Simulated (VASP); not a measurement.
A run of VASP 6.6.1 is set up as follows.

The input INCAR:

```
SYSTEM = KCaCl3
ALGO = Normal ; EDIFF = 1E-7
ENCUT = 520 ; GGA = PS
ISIF = 2 ; ISMEAR = 0
LASPH = .TRUE. ; LCHARG = .TRUE.
LELF = .TRUE. ; LREAL = .FALSE.
LVHAR = .TRUE. ; LWAVE = .FALSE.
NBANDS = 28 ; NELM = 100
PREC = Accurate ; SIGMA = 0.01
```

KPOINTS

```
k-points
0
G
  3 3 3
  0 0 0
```

File POSCAR:

```
KCaCl3
1.0
    5.3034471319      0.0000000000      0.0000000000
    0.0000000000      5.3034471319      0.0000000000
    0.0000000000      0.0000000000      5.3034471319
K Ca Cl
1 1 3
Direct
    0.0000000000      0.0000000000      0.0000000000
    0.5000000000      0.5000000000      0.5000000000
    0.0000000000      0.5000000000      0.5000000000
    0.5000000000      0.0000000000      0.5000000000
    0.5000000000      0.5000000000      0.0000000000
```

Potentials or basis: VASP PAW PBE potentials, release 64 (K_sv, Ca_sv, Cl).

The run is started by

```bash
$ cat potpaw_PBE.64/K_sv/POTCAR potpaw_PBE.64/Ca_sv/POTCAR potpaw_PBE.64/Cl/POTCAR > POTCAR
$ mpirun -np 1 vasp_std > vasp.out
```

(1) Estimate the band gap on the k mesh.

(2) Estimate the pressure.

Answers

(1) 4.90 eV (least direct gap 5.03 eV).

(2) 0.1 GPa.

Caveat: the PAW data sets were made with another functional, which shifts forces and pressure a little; an odd mesh through Γ misses points on the zone boundary, where band edges can lie.

Run time: the PBEsol single point behind this (5 atoms in its input) took 42 s on one MPI rank of Intel Xeon 8259CL. The host was shared with other jobs.
